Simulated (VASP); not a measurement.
# TiAl, self-consistent run: which settings are enough?

TiAl, P4mm (no. 99), 2 atoms in the cell. PBEsol; PAW potentials Ti_sv, Al (PBE set). VASP 6.6.1. The cell is changed on purpose: last atom moved by 0.04 Å along z, cell strained by -1.0% along z.

Wanted: energy within 2 meV/atom; forces within 0.01 eV/Å.

What the run is for: forces; Accuracy asked: standard.

POSCAR:
```
TiAl
1.0
    3.1790640000      0.0000000000      0.0000000000
    0.0000000000      3.1790640000      0.0000000000
    0.0000000000      0.0000000000      3.1472733600
Ti Al
1 1
Direct
    0.0000000000      0.0000000000      0.0000000000
    0.5000000000      0.5000000000      0.5125823200
```

The series start from Plane-wave cutoff (eV): 360; Smearing width (eV): 0.1; k-point mesh: 11 × 11 × 12; Precision mode (PREC): Accurate; Electronic threshold (eV): 1e-6; Bands in all (NBANDS): 18; Aspherical gradient terms in the spheres (LASPH): yes; Electronic algorithm: ALGO=Normal; Support grid and gradient cutoff: ADDGRID=False GGA_COMPAT=False; Use of symmetry (ISYM): defaults. Each series keeps the choices made before it, and each single choice may use up half of a tolerance.

## Plane-wave cutoff (eV)

| Plane-wave cutoff (eV) | Energy less reference (meV/atom) | Forces, largest deviation (eV/Å) | SCF iterations | Time (s) |
|---|---|---|---|---|
| 220 | 33.6 | 0.003 | 12 | 15 |
| 280 | 7.5 | 0.000 | 12 | 30 |
| 320 | 5.9 | 0.000 | 12 | 49 |
| 360 | 5.4 | 0.001 | 12 | 49 |
| 410 | 2.4 | 0.000 | 12 | 70 |
| 480 | 0.6 | 0.000 | 12 | 70 |
| 580 | 0.4 | 0.000 | 12 | 138 |
| 720 (reference) | 0.0 | 0.000 | 12 | 136 |

Chosen: 480, the loosest value from which every tighter one stays within half of the tolerance.

## Smearing width (eV)

| Smearing width (eV) | Energy less reference (meV/atom) | Forces, largest deviation (eV/Å) | SCF iterations | Time (s) |
|---|---|---|---|---|
| 0.4 | -1.4 | 0.001 | 12 | 61 |
| 0.3 | -0.8 | 0.000 | 12 | 63 |
| 0.2 | -0.3 | 0.001 | 12 | 59 |
| 0.15 | -0.1 | 0.002 | 12 | 52 |
| 0.1 | -0.1 | 0.001 | 12 | 70 |
| 0.05 (reference) | 0.0 | 0.000 | 12 | 46 |

Chosen: 0.3.

These runs use the 11 × 11 × 12 mesh.

## k-point mesh

| k-point mesh | Energy less reference (meV/atom) | Forces, largest deviation (eV/Å) | SCF iterations | Time (s) |
|---|---|---|---|---|
| 4 × 4 × 4 | -3.4 | 0.010 | 13 | 11 |
| 5 × 5 × 5 | -1.1 | 0.004 | 12 | 10 |
| 6 × 6 × 6 | -0.4 | 0.000 | 12 | 20 |
| 8 × 8 × 8 | 1.4 | 0.000 | 12 | 32 |
| 9 × 9 × 10 | -0.9 | 0.001 | 12 | 27 |
| 11 × 11 × 12 | 0.7 | 0.000 | 12 | 63 |
| 14 × 14 × 14 | -0.7 | 0.000 | 12 | 121 |
| 16 × 16 × 16 (reference) | 0.0 | 0.000 | 12 | 162 |

Chosen: 9 × 9 × 10.

## Precision mode (PREC)

| Precision mode (PREC) | Energy less reference (meV/atom) | Forces, largest deviation (eV/Å) | SCF iterations | Time (s) |
|---|---|---|---|---|
| SingleN | 0.2 | 0.003 | 12 | 33 |
| Normal | 0.0 | 0.000 | 12 | 25 |
| Accurate (reference) | 0.0 | 0.000 | 12 | 27 |

Chosen: SingleN.

## Electronic threshold (eV)

| Electronic threshold (eV) | Energy less reference (meV/atom) | Forces, largest deviation (eV/Å) | SCF iterations | Time (s) |
|---|---|---|---|---|
| 0.001 | 0.0 | 0.000 | 10 | 24 |
| 0.0001 | 0.0 | 0.000 | 11 | 33 |
| 1e-5 | 0.0 | 0.000 | 12 | 30 |
| 1e-6 | 0.0 | 0.000 | 12 | 33 |
| 1e-7 | 0.0 | 0.000 | 14 | 31 |
| 1e-8 (reference) | 0.0 | 0.000 | 15 | 36 |

Chosen: 0.001.

## Bands in all (NBANDS)

| Bands in all (NBANDS) | Energy less reference (meV/atom) | Forces, largest deviation (eV/Å) | SCF iterations | Time (s) |
|---|---|---|---|---|
| 9 | 0.1 | 0.001 | 9 | 11 |
| 10 | 0.1 | 0.001 | 9 | 14 |
| 12 | 0.0 | 0.001 | 10 | 13 |
| 14 | 0.0 | 0.001 | 10 | 14 |
| 18 | 0.0 | 0.000 | 10 | 24 |
| 28 (reference) | 0.0 | 0.000 | 10 | 32 |

Chosen: 9.

## Aspherical gradient terms in the spheres (LASPH)

| Aspherical gradient terms in the spheres (LASPH) | Energy less reference (meV/atom) | Forces, largest deviation (eV/Å) | SCF iterations | Time (s) |
|---|---|---|---|---|
| yes | 0.0 | 0.000 | 9 | 11 |
| no | 0.2 | 0.000 | 9 | 11 |

Chosen: yes; no other choice that stays within half of the tolerance saves 30 % of the time.

## Electronic algorithm

| Electronic algorithm | Energy less reference (meV/atom) | Forces, largest deviation (eV/Å) | SCF iterations | Time (s) |
|---|---|---|---|---|
| ALGO=Normal | 0.0 | 0.000 | 9 | 11 |
| ALGO=Fast | -3.6 | 0.003 | 17 | 30 |
| ALGO=VeryFast | 21.1 | 0.000 | 34 | 79 |
| ALGO=All ISEARCH=1 | 0.6 | 0.004 | 15 | 28 |
| ALGO=All ISEARCH=0 | 0.6 | 0.004 | 15 | 33 |
| ALGO=Damped TIME=0.4 | 13.5 | 0.000 | 31 | 39 |
| ALGO=Damped TIME=0.1 | 28.1 | 0.000 | 40 | 54 |
| ALGO=Old Fast | 0.2 | 0.005 | 11 | 14 |

Chosen: ALGO=Normal.

All of these runs have EDIFF = 0.001, as chosen above.

## Support grid and gradient cutoff

| Support grid and gradient cutoff | Energy less reference (meV/atom) | Forces, largest deviation (eV/Å) | SCF iterations | Time (s) |
|---|---|---|---|---|
| ADDGRID=False GGA_COMPAT=False | 0.0 | 0.000 | 9 | 11 |
| ADDGRID=True GGA_COMPAT=False | -0.1 | 0.000 | 9 | 12 |
| ADDGRID=False GGA_COMPAT=True | 0.0 | 0.000 | 9 | 13 |

Chosen: ADDGRID=False GGA_COMPAT=False.

## Use of symmetry (ISYM)

| Use of symmetry (ISYM) | Energy less reference (meV/atom) | Forces, largest deviation (eV/Å) | SCF iterations | Time (s) |
|---|---|---|---|---|
| defaults | 0.0 | 0.000 | 9 | 11 |
| ISYM=1 | 0.0 | 0.000 | 9 | 12 |
| ISYM=0 | 0.0 | 0.000 | 9 | 46 |
| ISYM=-1 | 0.0 | 0.000 | 9 | 138 |

Chosen: defaults.

## All choices together

| Input | Energy less reference (meV/atom) | Forces, largest deviation (eV/Å) | Time (s) |
|---|---|---|---|
| the program's defaults (naive) | 4.5 | 0.009 | 2.3 |
| chosen settings | -0.9 | 0.005 | 11 |
| reference settings throughout | 0.0 | 0.000 | 881 |

The tolerance is met.

Values of the reference run: Forces: 0, 0, 0.2526, 0, 0, -0.2526 eV/Å.

## The input

INCAR:
```
  ADDGRID = F
  ALGO = Normal
  EDIFF = 0.001
  ENCUT = 480
  GGA = PS
  GGA_COMPAT = F
  ISIF = 2
  ISMEAR = 1
  LASPH = T
  LCHARG = F
  LREAL = F
  LWAVE = F
  NBANDS = 9
  NELM = 120
  PREC = SingleN
  SIGMA = 0.3
```

KPOINTS:
```
Automatic mesh
0
Gamma
  9 9 10
  0 0 0
```

Commands:
```
cat potpaw_PBE.64/Ti_sv/POTCAR potpaw_PBE.64/Al/POTCAR > POTCAR
mpirun -np 1 vasp_std > vasp.out
```

The chosen input took VASP 6.6.1 11 s on 1 core (Intel Xeon Platinum 8259CL @ 2.50GHz (Skylake/Cascade Lake)), a shared host.

## An input that fails: tetrahedra on too few k points

VASP's message: IBZKPT: tetrahedron method fails for NKPT<4. NKPT = 1.

k mesh: 11 × 11 × 12 becomes 1 × 1 × 1.

Changes against the starting input:
```
- ISMEAR = 1
- NELM = 120
+ ISMEAR = -5
+ NELM = 71
```
